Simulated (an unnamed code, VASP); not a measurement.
## LiPb: VASP beside the unnamed code

Contents of INCAR:

```
PREC = Accurate
ENCUT = 520
EDIFF = 1E-8
ISMEAR = -1
SIGMA = 0.03
LREAL = False
LASPH = True
NELM = 60
ALGO = Normal
ISIF = 2
LWAVE = False
LCHARG = False
LEFG = True
NBANDS = 16
```

The input KPOINTS:

```
Automatic mesh
0
Gamma
  10 10 10
```

Contents of POSCAR:

```
LiPb
1.0
    3.5220000000      0.0000000000      0.0000000000
    0.0000000000      3.5220000000      0.0000000000
    0.0000000000      0.0000000000      3.5924400000
Li Pb
1 1
Direct
    0.5000000000      0.5000000000      0.5000000000
    0.0000000000      0.0000000000      0.0000000000
```

Input for the unnamed code:

```yaml
crystal:
  lattice:
    - [3.522, 0.0, 0.0]
    - [0.0, 3.522, 0.0]
    - [0.0, 0.0, 3.59244]
  atoms:
    - { symbol: Li, position: [0.5, 0.5, 0.5] }
    - { symbol: Pb, position: [0.0, 0.0, 0.0] }
kpoints:
  mp_grid: { grid: [10, 10, 10] }
scf:
  occupations: { method: fermi_dirac, width: 0.03 }
hamiltonian:
  xc: lda
  pseudopotentials: { kind: paw }
output:
  forces: true
  stress: true
  eigenvalues: true
  efg: { contact_densities: true }
  write_density: true
  write_potential: true
  elf: true
  volumetric_format: npy
```

Change from the starting cell: zz strain of +2 %, PAW files.

Alike in both runs: task electric field gradients; functional LDA; k mesh 10 × 10 × 10; occupations fermi-dirac, width 0.03 eV; no spin polarisation.

|  | VASP | unnamed code |
| --- | --- | --- |
| version | VASP 6.6.1 | unnamed code |
| potentials or method | VASP PAW LDA potentials, release 64 (Li_sv, Pb_d) | PAW with the unnamed code's default frozen-core files, scalar-relativistic |
| plane-wave cutoff (eV) | 520 | 420 |
| valence electrons in the cell | 17 | 17 |

```tsv
	VASP	unnamed code	unnamed code less VASP
Vzz of the field gradient on the site that differs most (V/Å²)	7.1	6.5	-0.59
```

The unnamed code warned: «gradients_without_spin_orbit».

 The runs have no spin-orbit coupling, so splittings on Pb are missing.

Time and hardware:

|  | VASP | unnamed code |
| --- | --- | --- |
| wall time | not given | 6.6 s |
| run on | 1 core | 1 thread |
| processor | Intel Xeon Platinum 8259CL (Skylake/Cascade Lake) | Arm Neoverse V2 |
| launch command | `mpirun -np 1 vasp_std > vasp.out` | `dft run input.yaml --threads 1 --pin off --max-ram 3072MiB --backend cpu --events-out ev --progress --plain --runs-dir out` |

Each run was timed once on a host shared with other jobs, which can slow it. A time includes anything else that the run computed. The unnamed code was a development build. These times show the scale of the cost.
